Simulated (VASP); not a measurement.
# Sc3SnB (Pm-3m) in VASP: further runs

Runs on Sc3SnB. Level: r2SCAN. Tasks: single point.

Program: VASP 6.6.1. These are calculated values, not measurements. Logs are shortened: lines on timing, memory, paths and dates and some standing lists are left out, and cuts for length are marked.

**1. The cell of the first run**

It takes space group Pm-3m (No. 221, cubic). The conventional cell has a = 4.554 Å, b = 4.554 Å, c = 4.554 Å, α = 90.00°, β = 90.00°, γ = 90.00°. Sc (site symmetry 4/mmm) has 2 B at 2.28 Å within 3.0 Å. Within 4.2 Å of Sn (site symmetry m-3m) lie 12 Sc at 3.22 Å and 8 B at 3.94 Å. B (site symmetry m-3m) has 6 Sc at 2.28 Å within 3.0 Å.

**2. Single point, r2SCAN**

The input, POSCAR:

```
Sc3SnB
1.0
    4.5542990700      0.0000000000      0.0000000000
    0.0000000000      4.5542990700      0.0000000000
    0.0000000000      0.0000000000      4.5542990700
Sc Sn B
3 1 1
Direct
    0.0000000000      0.5000000000      0.5000000000
    0.5000000000      0.0000000000      0.5000000000
    0.5000000000      0.5000000000      0.0000000000
    0.0000000000      0.0000000000      0.0000000000
    0.5000000000      0.5000000000      0.5000000000
```

The input, INCAR.step1:

```
SYSTEM = Sc3SnB
PREC = Accurate
ENCUT = 520
ISMEAR = -1
SIGMA = 0.1
LREAL = .FALSE.
LASPH = .TRUE.
NELM = 60
NBANDS = 33
GGA = PE
ALGO = Normal
EDIFF = 1E-4
LWAVE = .TRUE.
LCHARG = .FALSE.
```

The input, INCAR.step2:

```
SYSTEM = Sc3SnB
PREC = Accurate
ENCUT = 520
EDIFF = 1E-6
ISMEAR = -1
SIGMA = 0.1
LREAL = .FALSE.
LASPH = .TRUE.
NELM = 60
ALGO = Normal
ISIF = 2
LWAVE = .FALSE.
LCHARG = .FALSE.
METAGGA = R2SCAN
LMIXTAU = .TRUE.
NBANDS = 33
ISTART = 1
```

The input, KPOINTS:

```
regular mesh
0
G
  7 7 7
  0 0 0
```

Potentials or basis: VASP PAW PBE potentials, release 64 (Sc_sv, Sn_d, B).

Started as:

```bash
> cat potpaw_PBE.64/Sc_sv/POTCAR potpaw_PBE.64/Sn_d/POTCAR potpaw_PBE.64/B/POTCAR > POTCAR
> cp INCAR.step1 INCAR
> mpirun -np 1 vasp_std > vasp.out
> cp INCAR.step2 INCAR
> mpirun -np 1 vasp_std > vasp.out
```

OUTCAR:

```text
SYSTEM = Sc3SnB
   PREC = Accurate
   ENCUT = 520
   EDIFF = 1E-6
   ISMEAR = -1
   LREAL = .FALSE.
   LASPH = .TRUE.
   NELM = 60
   ISIF = 2
   METAGGA = R2SCAN
   ISTART = 1

 ion  position               nearest neighbor table
   1  0.000  0.500  0.500-   5 2.28   5 2.28   4 3.22   2 3.22   3 3.22   4 3.22   2 3.22   4 3.22
                             4 3.22   2 3.22   3 3.22   3 3.22   3 3.22   2 3.22
   2  0.500  0.000  0.500-   5 2.28   5 2.28   4 3.22   1 3.22   3 3.22   4 3.22   1 3.22   3 3.22
                             3 3.22   3 3.22   1 3.22   4 3.22   4 3.22   1 3.22
   3  0.500  0.500  0.000-   5 2.28   5 2.28   4 3.22   1 3.22   1 3.22   2 3.22   2 3.22   2 3.22
                             4 3.22   2 3.22   1 3.22   4 3.22   1 3.22   4 3.22
   4  0.000  0.000  0.000-   1 3.22   2 3.22   3 3.22   1 3.22   2 3.22   1 3.22   3 3.22   1 3.22
                             2 3.22   3 3.22   2 3.22   3 3.22
   5  0.500  0.500  0.500-   1 2.28   2 2.28   3 2.28   3 2.28   2 2.28   1 2.28

  LATTYP: Found a simple cubic cell.
 ALAT       =     4.5542990700

  Lattice vectors:

 A1 = (   4.5542990700,   0.0000000000,   0.0000000000)
 A2 = (   0.0000000000,   4.5542990700,   0.0000000000)
 A3 = (   0.0000000000,   0.0000000000,   4.5542990700)

Analysis of symmetry for initial positions (statically):
=====================================================================
 Subroutine PRICEL returns:
 Original cell was already a primitive cell.

 Routine SETGRP: Setting up the symmetry group for a
 simple cubic supercell.

 Subroutine GETGRP returns: Found 48 space group operations
 (whereof 48 operations were pure point group operations)
 out of a pool of 48 trial point group operations.

The static configuration has the point symmetry O_h .

Analysis of symmetry for dynamics (positions and initial velocities):
=====================================================================
 Subroutine PRICEL returns:
 Original cell was already a primitive cell.

 Routine SETGRP: Setting up the symmetry group for a
 simple cubic supercell.

 Subroutine GETGRP returns: Found 48 space group operations
 (whereof 48 operations were pure point group operations)
 out of a pool of 48 trial point group operations.

The dynamic configuration has the point symmetry O_h .

 Subroutine INISYM returns: Found 48 space group operations
[... 96 lines left out ...]
   ENCUT  =  520.0 eV  38.22 Ry    6.18 a.u.   8.47  8.47  8.47*2*pi/ulx,y,z
   NELM   =     60;   NELMIN=  2; NELMDL=  0     # of ELM steps
   EDIFF  = 0.1E-05   stopping-criterion for ELM
   LREAL  =      F    real-space projection
   EDIFFG = 0.1E-04   stopping-criterion for IOM
   NSW    =      0    number of steps for IOM
   IBRION =     -1    ionic relax: 0-MD 1-quasi-New 2-CG
   NFREE  =      0    steps in history (QN), initial steepest desc. (CG)
   ISIF   =      2    stress and relaxation
   ISYM   =      2    0-nonsym 1-usesym 2-fastsym
   POTIM  = 0.5000    time-step for ionic-motion
   TEBEG  =    0.0;   TEEND  =   0.0 temperature during run
   PSTRESS=    0.0 pullay stress
   NELECT =      50.0000    total number of electrons
   NUPDOWN=      -1.0000    fix difference up-down
   EMIN   =  10.00;   EMAX   =-10.00  energy-range for DOS
   EFERMI =   0.00;   METHOD = LEGACY
   ISMEAR =    -1;   SIGMA  =   0.10  broadening in eV -4-tet -1-fermi 0-gaus
   EFERMI_NEDOS =   21; number of points for ismear=-14 and -15
   IALGO  =     38    algorithm
   IMIX   =      4    mixing-type and parameters
     AMIX     =   0.40;   BMIX     =  1.00
     AMIX_MAG =   1.60;   BMIX_MAG =  1.00
  volume/ion in A,a.u.               =      18.89       127.49
  Fermi-wavevector in a.u.,A,eV,Ry     =   1.324270  2.502508 23.860424  1.753692
  Thomas-Fermi vector in A             =   2.453817
   LORBIT       =      0    0 simple, 1 ext, 2 COOP (PROOUT), +10 PAW based schemes
   METAGGA = R2SCAN    functional components
   LHFCALC =     F    Hartree Fock is set to
   AEXX    =    0.0000 exact exchange contribution
   IVDW    =     0    specifies the selected vdW correction
   LEPSILON=     F    determine dielectric tensor
   LRPA    =     F    only Hartree local field effects (RPA)
 non-spin polarized calculation
  energy-cutoff  :      520.00
  volume of cell :       94.46
 maximum number of plane-waves:      2566
 NGX is ok and might be reduce to    36
   NGX = 17   NGY = 17   NGZ = 17

 number of electron      50.0000033 magnetization

 Free energy of the ion-electron system (eV)
  ---------------------------------------------------
  ext. energy  EPLUGINS =         0.00000000
  ---------------------------------------------------
  free energy    TOTEN  =       -69.55816025 eV

  energy without entropy =      -69.51923554  energy(sigma->0) =      -69.53869790

 E-fermi :   5.7674     XC(G=0): -11.4520

 val. band max:        5.6299296941   @ k =   0.1429   0.0000   0.0000
 cond. band min:       5.7923658432   @ k =   0.0000   0.0000   0.0000
 fundamental gap:      0.1624361491
 Fermi energy:         5.7673661902

 k-point     1 :       0.0000    0.0000    0.0000
  band No.  band energies     occupation
      1     -45.3698      2.00000
      2     -45.2919      2.00000
      3     -45.2919      2.00000
      4     -23.2179      2.00000
      5     -23.2179      2.00000
      6     -23.2179      2.00000
[... 709 lines left out ...]
     32       8.9584      0.00000
     33       8.9713      0.00000

------------------------ aborting loop because EDIFF is reached ----------------------------------------

  FORCE on cell =-STRESS in cart. coord.  units (eV):
  Direction    XX          YY          ZZ          XY          YZ          ZX
  --------------------------------------------------------------------------------------
  -------------------------------------------------------------------------------------
  Total        3.7756177      3.7756177      3.7756177      0.0000000     -0.0000000      0.0000000
  in kB       64.0374392     64.0374392     64.0374392      0.0000000     -0.0000000      0.0000000
  external PRESSURE =      64.0374392 kB  Pullay stress =       0.0000000 kB

 VOLUME and BASIS-vectors are now :
 -----------------------------------------------------------------------------
  energy-cutoff  :      520.00
  volume of cell :       94.46
      direct lattice vectors                 reciprocal lattice vectors
     4.554299070  0.000000000  0.000000000     0.219572756  0.000000000  0.000000000
     0.000000000  4.554299070  0.000000000     0.000000000  0.219572756  0.000000000
     0.000000000  0.000000000  4.554299070     0.000000000  0.000000000  0.219572756

 POSITION                                       TOTAL-FORCE (eV/Angst)
 -----------------------------------------------------------------------------------
      0.00000      2.27715      2.27715         0.000000      0.000000      0.000000
      2.27715      0.00000      2.27715         0.000000      0.000000      0.000000
      2.27715      2.27715      0.00000         0.000000      0.000000      0.000000
      0.00000      0.00000      0.00000         0.000000      0.000000      0.000000
      2.27715      2.27715      2.27715         0.000000      0.000000      0.000000
 -----------------------------------------------------------------------------------
    total drift:                                0.000000      0.000000      0.000000

  FREE ENERGIE OF THE ION-ELECTRON SYSTEM (eV)
  ---------------------------------------------------
  free  energy   TOTEN  =       -69.5581602504 eV

  energy  without entropy=      -69.5192355434  energy(sigma->0) =      -69.53869790
```

OUTCAR.step1:

```text
SYSTEM = Sc3SnB
   PREC = Accurate
   ENCUT = 520
   ISMEAR = -1
   LREAL = .FALSE.
   LASPH = .TRUE.
[... 949 lines left out ...]
      2.27715      2.27715      0.00000         0.000000      0.000000      0.000000
      0.00000      0.00000      0.00000         0.000000      0.000000      0.000000
      2.27715      2.27715      2.27715         0.000000      0.000000      0.000000
 -----------------------------------------------------------------------------------
    total drift:                                0.000000      0.000000      0.000000

  FREE ENERGIE OF THE ION-ELECTRON SYSTEM (eV)
  ---------------------------------------------------
  free  energy   TOTEN  =       -32.2305851719 eV

  energy  without entropy=      -32.1814873785  energy(sigma->0) =      -32.20603628
```

Run time: 2.8 min. Hardware: 1 thread of Intel Xeon 6975P-C, shared host; peak memory 0.25 GiB.

What came out:

```yaml
Free_energy: -69.5582 eV
Pressure: 6.4 GPa
Band_gap_on_the_k_mesh: zero (band 25 reaches 5.80 eV, above the bottom of band 26 at 5.79 eV)
```

Levels at points of the mesh, in eV from the Fermi level:
```csv
k point,band 23,band 24,band 25,band 26,band 27,band 28
"(0.00, 0.00, 0.00)",-0.52,-0.52,0.03,0.03,0.03,2.55
```

Caveat: the PAW data sets were made with another functional, which shifts forces and pressure a little; spin-orbit coupling is left out, which moves the levels of the heavy elements.

**3. Single point, r2SCAN**

This run uses another cell than the first one, of 19.29 Å³/atom, 1.021 times its volume.

POSCAR: that of step 2 with these lines changed.

```diff
@@ -2,5 +2,5 @@
 1.0
-    4.5542990700      0.0000000000      0.0000000000
-    0.0000000000      4.5542990700      0.0000000000
-    0.0000000000      0.0000000000      4.5542990700
+    4.5863726600      0.0000000000      0.0000000000
+    0.0000000000      4.5863726600      0.0000000000
+    0.0000000000      0.0000000000      4.5863726600
 Sc Sn B
```

The input, INCAR.step1:

```
SYSTEM = Sc3SnB
PREC     = Accurate       ! precision mode
ENCUT    = 520            ! plane-wave cutoff, eV
ISMEAR   = -1             ! smearing method
SIGMA    = 0.1            ! smearing width, eV
LREAL    = .False.        ! projectors in reciprocal space
LASPH    = .True.         ! aspherical terms in the spheres
NELM     = 60             ! most SCF steps
NBANDS   = 33             ! bands
GGA      = PE             ! functional
ALGO     = Normal         ! electronic algorithm
EDIFF    = 1E-4           ! SCF threshold, eV
LWAVE    = .True.         ! write WAVECAR
LCHARG   = .False.        ! write CHGCAR
```

The input, INCAR.step2:

```
SYSTEM = Sc3SnB
PREC     = Accurate       ! precision mode
ENCUT    = 520            ! plane-wave cutoff, eV
EDIFF    = 1E-7           ! SCF threshold, eV
ISMEAR   = -1             ! smearing method
SIGMA    = 0.1            ! smearing width, eV
LREAL    = .False.        ! projectors in reciprocal space
LASPH    = .True.         ! aspherical terms in the spheres
NELM     = 60             ! most SCF steps
ALGO     = Normal         ! electronic algorithm
ISIF     = 2              ! what is computed and relaxed
LWAVE    = .False.        ! write WAVECAR
LCHARG   = .True.         ! write CHGCAR
METAGGA  = R2SCAN         ! meta-GGA
LMIXTAU  = .True.       
LELF     = .True.         ! ELF
LVHAR    = .True.       
NBANDS   = 33             ! bands
ISTART   = 1
```

The input, KPOINTS:

```
Automatic mesh
0
Gamma
  7 7 7
  0 0 0
```

Potentials or basis: VASP PAW PBE potentials, release 64 (Sc_sv, Sn_d, B).

Started as:

```bash
> cat potpaw_PBE.64/Sc_sv/POTCAR potpaw_PBE.64/Sn_d/POTCAR potpaw_PBE.64/B/POTCAR > POTCAR
> cp INCAR.step1 INCAR
> mpirun -np 1 vasp_std > vasp.out
> cp INCAR.step2 INCAR
> mpirun -np 1 vasp_std > vasp.out
```

OUTCAR:

```text
SYSTEM = Sc3SnB
   PREC = Accurate
   ENCUT = 520
   EDIFF = 1E-7
   ISMEAR = -1
   LREAL = .False.
   LASPH = .True.
   NELM = 60
   ISIF = 2
   METAGGA = R2SCAN
   ISTART = 1

 ion  position               nearest neighbor table
   1  0.000  0.500  0.500-   5 2.29   5 2.29   4 3.24   2 3.24   3 3.24   4 3.24   2 3.24   4 3.24
                             4 3.24   2 3.24   3 3.24   3 3.24   3 3.24   2 3.24
   2  0.500  0.000  0.500-   5 2.29   5 2.29   4 3.24   1 3.24   3 3.24   4 3.24   1 3.24   3 3.24
                             3 3.24   3 3.24   1 3.24   4 3.24   4 3.24   1 3.24
   3  0.500  0.500  0.000-   5 2.29   5 2.29   4 3.24   1 3.24   1 3.24   2 3.24   2 3.24   2 3.24
                             4 3.24   2 3.24   1 3.24   4 3.24   1 3.24   4 3.24
   4  0.000  0.000  0.000-   1 3.24   2 3.24   3 3.24   1 3.24   2 3.24   1 3.24   3 3.24   1 3.24
                             2 3.24   3 3.24   2 3.24   3 3.24
   5  0.500  0.500  0.500-   1 2.29   2 2.29   3 2.29   3 2.29   2 2.29   1 2.29

  LATTYP: Found a simple cubic cell.
 ALAT       =     4.5863726600

  Lattice vectors:

 A1 = (   4.5863726600,   0.0000000000,   0.0000000000)
 A2 = (   0.0000000000,   4.5863726600,   0.0000000000)
 A3 = (   0.0000000000,   0.0000000000,   4.5863726600)

Analysis of symmetry for initial positions (statically):
=====================================================================
 Subroutine PRICEL returns:
 Original cell was already a primitive cell.

 Routine SETGRP: Setting up the symmetry group for a
 simple cubic supercell.

 Subroutine GETGRP returns: Found 48 space group operations
 (whereof 48 operations were pure point group operations)
 out of a pool of 48 trial point group operations.

The static configuration has the point symmetry O_h .

Analysis of symmetry for dynamics (positions and initial velocities):
=====================================================================
[... 130 lines left out ...]
     AMIX     =   0.40;   BMIX     =  1.00
     AMIX_MAG =   1.60;   BMIX_MAG =  1.00
  volume/ion in A,a.u.               =      19.29       130.21
  Fermi-wavevector in a.u.,A,eV,Ry     =   1.315009  2.485007 23.527867  1.729249
  Thomas-Fermi vector in A             =   2.445222
   LORBIT       =      0    0 simple, 1 ext, 2 COOP (PROOUT), +10 PAW based schemes
   METAGGA = R2SCAN    functional components
   LHFCALC =     F    Hartree Fock is set to
   AEXX    =    0.0000 exact exchange contribution
   IVDW    =     0    specifies the selected vdW correction
   LEPSILON=     F    determine dielectric tensor
   LRPA    =     F    only Hartree local field effects (RPA)
 non-spin polarized calculation
  energy-cutoff  :      520.00
  volume of cell :       96.47
 maximum number of plane-waves:      2617
 NGX is ok and might be reduce to    36
   NGX = 17   NGY = 17   NGZ = 17

 number of electron      50.0000020 magnetization

 Free energy of the ion-electron system (eV)
  ---------------------------------------------------
  ext. energy  EPLUGINS =         0.00000000
  ---------------------------------------------------
  free energy    TOTEN  =       -69.62510411 eV

  energy without entropy =      -69.58604832  energy(sigma->0) =      -69.60557622

 E-fermi :   5.6099     XC(G=0): -11.3496

 val. band max:        5.4776984763   @ k =   0.1429   0.0000   0.0000
 cond. band min:       5.6445916592   @ k =   0.1429   0.0000   0.0000
 fundamental gap:      0.1668931829
 Fermi energy:         5.6098521658

 k-point     1 :       0.0000    0.0000    0.0000
  band No.  band energies     occupation
      1     -45.6095      2.00000
      2     -45.5384      2.00000
      3     -45.5384      2.00000
      4     -23.4435      2.00000
      5     -23.4435      2.00000
      6     -23.4435      2.00000
[... 709 lines left out ...]
     32       8.7223      0.00000
     33       8.7227      0.00000

------------------------ aborting loop because EDIFF is reached ----------------------------------------

  FORCE on cell =-STRESS in cart. coord.  units (eV):
  Direction    XX          YY          ZZ          XY          YZ          ZX
  --------------------------------------------------------------------------------------
  -------------------------------------------------------------------------------------
  Total        2.4896009      2.4896009      2.4896009     -0.0000000      0.0000000     -0.0000000
  in kB       41.3458859     41.3458859     41.3458859     -0.0000000      0.0000000     -0.0000000
  external PRESSURE =      41.3458859 kB  Pullay stress =       0.0000000 kB

 VOLUME and BASIS-vectors are now :
 -----------------------------------------------------------------------------
  energy-cutoff  :      520.00
  volume of cell :       96.47
      direct lattice vectors                 reciprocal lattice vectors
     4.586372660  0.000000000  0.000000000     0.218037232  0.000000000  0.000000000
     0.000000000  4.586372660  0.000000000     0.000000000  0.218037232  0.000000000
     0.000000000  0.000000000  4.586372660     0.000000000  0.000000000  0.218037232

 POSITION                                       TOTAL-FORCE (eV/Angst)
 -----------------------------------------------------------------------------------
      0.00000      2.29319      2.29319         0.000000      0.000000      0.000000
      2.29319      0.00000      2.29319         0.000000      0.000000      0.000000
      2.29319      2.29319      0.00000         0.000000      0.000000      0.000000
      0.00000      0.00000      0.00000         0.000000      0.000000      0.000000
      2.29319      2.29319      2.29319         0.000000      0.000000      0.000000
 -----------------------------------------------------------------------------------
    total drift:                                0.000000      0.000000      0.000000

  FREE ENERGIE OF THE ION-ELECTRON SYSTEM (eV)
  ---------------------------------------------------
  free  energy   TOTEN  =       -69.6251041108 eV

  energy  without entropy=      -69.5860483195  energy(sigma->0) =      -69.60557622
```

OSZICAR.step1:

```text
N       E                     dE             d eps       ncg     rms          rms(c)
DAV:   1     0.874879708653E+03    0.87488E+03   -0.22714E+04  1328   0.186E+03
DAV:   2     0.557867317122E+02   -0.81909E+03   -0.80422E+03  1672   0.711E+02
DAV:   3    -0.361587388850E+02   -0.91945E+02   -0.89501E+02  2015   0.282E+02
DAV:   4    -0.410087749279E+02   -0.48500E+01   -0.48095E+01  2064   0.637E+01
DAV:   5    -0.411446297686E+02   -0.13585E+00   -0.13574E+00  2200   0.124E+01    0.175E+01
DAV:   6    -0.323867166236E+02    0.87579E+01   -0.44302E+01  1877   0.353E+01    0.433E+00
DAV:   7    -0.323669107207E+02    0.19806E-01   -0.13112E+00  2128   0.844E+00    0.248E+00
DAV:   8    -0.323053451142E+02    0.61566E-01   -0.23593E-01  1968   0.321E+00    0.513E-01
DAV:   9    -0.322965182104E+02    0.88269E-02   -0.58974E-02  2008   0.142E+00    0.185E-01
DAV:  10    -0.322966706474E+02   -0.15244E-03   -0.50153E-03  1975   0.614E-01    0.655E-02
DAV:  11    -0.322967055583E+02   -0.34911E-04   -0.23309E-04  1360   0.145E-01
   1 F= -.32296706E+02 E0= -.32272025E+02  d E =-.493616E-01
```

It took 3.7 min on 1 thread of Intel Xeon 6975P-C, shared host; peak memory 0.26 GiB.

What came out:

```yaml
Free_energy: -69.6251 eV
Pressure: 4.1 GPa
Band_gap_on_the_k_mesh: zero (filled and empty bands touch)
```

Levels at points of the mesh, in eV from the Fermi level:
```csv
k point,band 22,band 23,band 24,band 25,band 26,band 27,band 28,band 29
"(0.00, 0.00, 0.00)",-1.08,-0.50,-0.50,0.04,0.04,0.04,2.48,2.48
```

Caveat: the PAW data sets were made with another functional, which shifts forces and pressure a little; spin-orbit coupling is left out, which moves the levels of the heavy elements.

[end of part 1 of 2]
